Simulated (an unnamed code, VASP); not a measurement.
**Cross-check of Al16NO23 (Corundum) between VASP and the unnamed code**

Wanted: the spread between two codes on one cell, functional and k mesh. The structure shown is the end of the VASP relaxation below.

Method: plane waves, with VASP 6.6.1 beside it; single point at PBEsol, in the unnamed code.

**1. Starting point**

The cell holds 40 atoms: 16 Al, 1 N and 23 O. Its edges and angles: a = 7.015 Å, b = 7.015 Å, c = 7.015 Å, α = 85.8°, β = 85.8°, γ = 85.8°. It derives from Al2O3 (Corundum). Nearest the centre at fractional (0.597, 0.250, 0.403): N17 at 0.03 Å, Al13 at 1.90 Å, Al11 at 1.90 Å, Al8 at 1.98 Å, Al4 at 1.99 Å, O26 at 2.57 Å, O23 at 2.57 Å, O32 at 2.65 Å.

**2. VASP: relaxation, PBEsol**

This run makes the geometry at which the two programs are then compared.

Lines of VASP's logs that name or quote its potential files are left out.

Input file INCAR:

```
SYSTEM = Al16NO23
PREC = Normal
ENCUT = 400
EDIFF = 1E-05
NELM = 120
ISMEAR = 0
SIGMA = 0.05
LREAL = Auto
ALGO = Fast
GGA = PS
NBANDS = 128
ISPIN = 2
MAGMOM = 0 0 0 0 0 0 0 0.6 0 0 0.6 0 0.6 0 0 0 0.6 0 0 0 0 0 0 0 0 0 0 0 0 0 0 0 0 0 0 0 0 0 0 0
LORBIT = 11
LWAVE = True
LCHARG = .TRUE.
KPAR = 4
NCORE = 2
IBRION = 2
NSW = 50
ISIF = 2
EDIFFG = -0.03
POTIM = 0.4
MAXMIX = 40
ISYM = 0
```

Input file POSCAR:

```
Al16NO23
1.0
   -4.7740184546     -2.7562808399      4.3379423293
    4.7740184546     -2.7562808399      4.3379423293
    0.0000000000      5.5125616797      4.3379423293
Al N O
16 1 23
Direct
    0.8520526700      0.8520526700      0.8520526700
    0.3520526700      0.3520526700      0.8520526700
    0.3520526700      0.8520526700      0.3520526700
    0.8572545400      0.3493026200      0.3498866500
    0.6479473300      0.6479473300      0.6479473300
    0.1479473300      0.1479473300      0.6479473300
    0.1479473300      0.6479473300      0.1479473300
    0.6456709000      0.1542577700      0.1463442700
    0.1479473300      0.1479473300      0.1479473300
    0.6521813300      0.6463892000      0.1467942700
    0.6511319600      0.1447875000      0.6468213700
    0.1479473300      0.6479473300      0.6479473300
    0.3561493800      0.3520407100      0.3533896700
    0.8531342500      0.8625189900      0.3509746400
    0.8520526700      0.3520526700      0.8520526700
    0.3520526700      0.8520526700      0.8520526700
    0.5898582900      0.2540989500      0.4085143100
    0.0970808400      0.7500000000      0.4029191600
    0.0970808400      0.2500000000      0.9029191600
    0.5970808400      0.7500000000      0.9029191600
    0.2575030100      0.4076796100      0.5968463700
    0.7503653200      0.9001681700      0.5976782900
    0.7440895600      0.4069592900      0.1033312400
    0.2500000000      0.9029191600      0.0970808400
    0.4050857900      0.6055563700      0.2519583600
    0.9104235200      0.0962875900      0.2497554400
    0.9029191600      0.5970808400      0.7500000000
    0.4030782200      0.0932609000      0.7461148200
    0.4029191600      0.7500000000      0.5970808400
    0.9041143300      0.2593302000      0.5982368700
    0.9029191600      0.7500000000      0.0970808400
    0.4071546800      0.2496137300      0.1003648300
    0.7474644400      0.5955570700      0.3977029800
    0.2557732300      0.0940468900      0.4070244600
    0.2500000000      0.5970808400      0.9029191600
    0.7500000000      0.0970808400      0.9029191600
    0.6021090900      0.3938074900      0.7500609600
    0.0970808400      0.9029191600      0.7500000000
    0.0970808400      0.4029191600      0.2500000000
    0.5959541700      0.9063552800      0.2557464200
```

Input file KPOINTS:

```
Automatic mesh
0
Gamma
2 2 2
0 0 0
```

The projector-augmented-wave data sets are Al, N and O (PBE family, release 64).

Command:

```console
$ mpirun -np 8 vasp_std
```

Numbers of over 12 decimals in the logs are rounded to 6 here.

The program printed:

```text
[banner, memory and clock lines left out]
running    8 mpi-ranks, on    1 nodes
[...]
|                                                                             |
|               ----> ADVICE to this user running VASP <----                  |
|                                                                             |
|     You enforced a specific xc type in the INCAR file but a different       |
|     [... a line on the potential file left out ...]
|     I HOPE YOU KNOW WHAT YOU ARE DOING!                                     |
|                                                                             |

 LDA part: xc-table for (Slater+PW92), standard interpolation
 POSCAR, INCAR and KPOINTS ok, starting setup
[...]
entering main loop
       N       E                     dE             d eps       ncg     rms          rms(c)
DAV:   1     0.814119155350E+03    0.81412E+03   -0.86073E+04  4128   0.115E+03
DAV:   2    -0.286496866517E+03   -0.11006E+04   -0.10768E+04  4904   0.283E+02
[...]
RMM:  15    -0.312434832292E+03   -0.26719E-05   -0.39004E-05  3135   0.148E-02
   1 F= -.31243483E+03 E0= -.31243483E+03  d E =-.312435E+03  mag=     1.0000
[... from here on, the cycles between the ionic steps are left out ...]
   2 F= -.31283374E+03 E0= -.31283374E+03  d E =-.398905E+00  mag=     1.0002
   3 F= -.31284891E+03 E0= -.31284891E+03  d E =-.414078E+00  mag=     1.0001
   4 F= -.31292466E+03 E0= -.31292466E+03  d E =-.757515E-01  mag=     1.0000
   5 F= -.31292775E+03 E0= -.31292775E+03  d E =-.788368E-01  mag=     1.0000
   6 F= -.31294849E+03 E0= -.31294849E+03  d E =-.207441E-01  mag=     1.0000
   7 F= -.31294951E+03 E0= -.31294951E+03  d E =-.217644E-01  mag=     1.0000
   8 F= -.31295388E+03 E0= -.31295388E+03  d E =-.436577E-02  mag=     1.0000
   9 F= -.31295400E+03 E0= -.31295400E+03  d E =-.448800E-02  mag=     1.0000
  10 F= -.31295542E+03 E0= -.31295542E+03  d E =-.141668E-02  mag=     1.0001
  11 F= -.31295545E+03 E0= -.31295545E+03  d E =-.145234E-02  mag=     1.0000
  12 F= -.31295572E+03 E0= -.31295572E+03  d E =-.271204E-03  mag=     1.0000
 trial-energy change:   -0.000271  1 .order   -0.000265   -0.000499   -0.000031
 step:   1.2401(harm=  1.2401)  dis= 0.00127  next Energy=  -312.955718 (dE=-0.266E-03)
 reached required accuracy - stopping structural energy minimisation
 writing wavefunctions
```

Hardware: 8 MPI ranks of Intel Xeon Platinum 8488C (Sapphire Rapids), shared host.

Parts of OUTCAR (step 2):

```text
  Total      -10.7812604     -9.8709530    -10.5069140      0.7780200      1.3807637     -2.4182187
  in kB      -50.4356398    -46.1771453    -49.1522245      3.6396426      6.4593282    -11.3126298
  external PRESSURE =     -48.5883365 kB  Pullay stress =       0.0000000 kB

 POSITION                                       TOTAL-FORCE (eV/Angst)
 -----------------------------------------------------------------------------------
     -0.00501      0.00278     11.09376        -0.006117      0.002006      0.001804
      0.01053      2.74655      6.74985         0.001533     -0.004347     -0.001496
      2.38697     -1.38096      6.76073        -0.003160      0.000214      0.000572
     -2.44137     -1.37232      6.75029         0.003256      0.002091     -0.001808
     -0.00274     -0.00052      8.43573         0.001028     -0.004066      0.002854
     -0.01526      2.76012      4.10879        -0.002379      0.002835      0.003072
      2.39332     -1.38132      4.10361        -0.005223      0.001620     -0.007573
     -2.35510     -1.42226      4.11283         0.002495     -0.004061     -0.010555
     -0.01801     -0.02099      1.92651         0.002365     -0.004773      0.000612
     -0.01887     -2.75286      6.26304        -0.004930      0.001536      0.000633
     -2.39111      1.40995      6.29657         0.002856     -0.003232      0.006671
      2.39185      1.37433      6.27022         0.013949      0.002301      0.013839
      0.02890      0.01130      4.56361         0.001770      0.001900     -0.004714
      0.01397     -2.77087      8.93560        -0.003038      0.000362     -0.001653
[...]
-----------------------------------------------------------------------------------
    total drift:                                0.012495      0.000842     -0.020733

  FREE ENERGIE OF THE ION-ELECTRON SYSTEM (eV)
  ---------------------------------------------------
  free  energy   TOTEN  =      -312.9557230301 eV

  energy  without entropy=     -312.9557230301  energy(sigma->0) =     -312.95572303

 reached required accuracy - stopping structural energy minimisation

 magnetization (x)
# of ion       s       p       d       tot
------------------------------------------
    1       -0.000   0.000   0.000   0.000
    2       -0.000   0.000   0.000  -0.000
    3       -0.000  -0.000   0.000  -0.000
    4        0.001   0.003   0.000   0.004
    5       -0.000  -0.000   0.000  -0.000
    6       -0.000   0.000   0.000  -0.000
    7       -0.000   0.000   0.000   0.000
    8        0.001   0.003   0.000   0.004
    9        0.000   0.000   0.000   0.000
   10        0.000   0.001   0.000   0.001
   11       -0.002  -0.002   0.000  -0.003
   12       -0.000   0.000   0.000   0.000
   13       -0.002  -0.002   0.000  -0.003
[...]
--------------------------------------------------
tot          0.018   0.676   0.000   0.694

[... 2 further parts left out ...]
```

[end of part 1 of 2]

[Lines on the potential files, build, host, timing and source positions are cut from VASP's logs without a mark.]

[Logs are printed without paths, hosts, clocks, repeated set-up lines and the standing remarks that a program may print on its own settings, such as how far it seeks lower states.]

[Hosts, paths, dates, database ids (printed as entryN), source tags and the programs' standing remarks are cut or masked in the printed files.]
